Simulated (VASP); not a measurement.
A run of VASP 6.6.1 is set up as follows.

Contents of INCAR:

```
SYSTEM = GaSb
  PREC = Accurate
  ENCUT = 520
  EDIFF = 1E-6
  ISMEAR = -1
  SIGMA = 0.02
  LREAL = Auto
  LASPH = .TRUE.
  NELM = 80
  ALGO = Normal
  ISIF = 2
  LWAVE = .FALSE.
  LCHARG = .TRUE.
  GGA = PE
  LELF = .TRUE.
  LVHAR = .TRUE.
  NBANDS = 86
```

File KPOINTS:

```
regular mesh
0
G
  2 2 2
  0 0 0
```

POSCAR

```
GaSb
1.0
    0.0000000000      6.2634830000      6.2634830000
    6.2634830000      0.0000000000      6.2634830000
    6.2634830000      6.2634830000      0.0000000000
Ga Sb
8 8
Direct
    0.0057290009     -0.0160496165      0.0046492503
    0.0077136794      0.0084848159      0.4926021991
    0.0175525343      0.4888883709     -0.0059890000
   -0.0123792146      0.4949600725      0.5076597158
    0.4993221822     -0.0010404754     -0.0057244508
    0.5102905205      0.0026627357      0.4906319695
    0.5076358473      0.4838861221      0.0069289723
    0.4884702329      0.5033330497      0.4989372526
    0.1189442040      0.1158960597      0.1319947703
    0.1270721897      0.1253969237      0.6250655586
    0.1347589672      0.6128056067      0.1298661623
    0.1125127186      0.6282644177      0.6182201660
    0.6339509503      0.1174651548      0.1152464212
    0.6262977803      0.1288620884      0.6216042256
    0.6283390567      0.6281263955      0.1189697489
    0.6165528030      0.6321209781      0.6205317393
```

Potentials or basis: VASP PAW PBE potentials, release 64 (Ga_d, Sb).

The run is started by

```bash
$ cat potpaw_PBE.64/Ga_d/POTCAR potpaw_PBE.64/Sb/POTCAR > POTCAR
$ mpirun -np 1 vasp_std > vasp.out
```

Q: Estimate the pressure.

A: -0.3 GPa.

Q: Predict the band gap on the k mesh.

A: 0.06 eV.

Stress tensor (GPa, compression positive):
```
-0.30  0.02  0.38
 0.02 -0.21 -0.15
 0.38 -0.15 -0.33
```

Caveat: the k points lie up to 0.43 Å⁻¹ apart; the atoms stand as in a frame of molecular dynamics; semilocal functionals underestimate gaps, and a narrow one can read as zero; spin-orbit coupling is left out, which moves the levels of the heavy elements. A k mesh can miss the band edges.

Cost: the PBE single point behind this (16 atoms in its input) took 14 min of wall time on one MPI rank of Intel Xeon Platinum 8259CL (Skylake/Cascade Lake). The host was shared, so the time is rough.
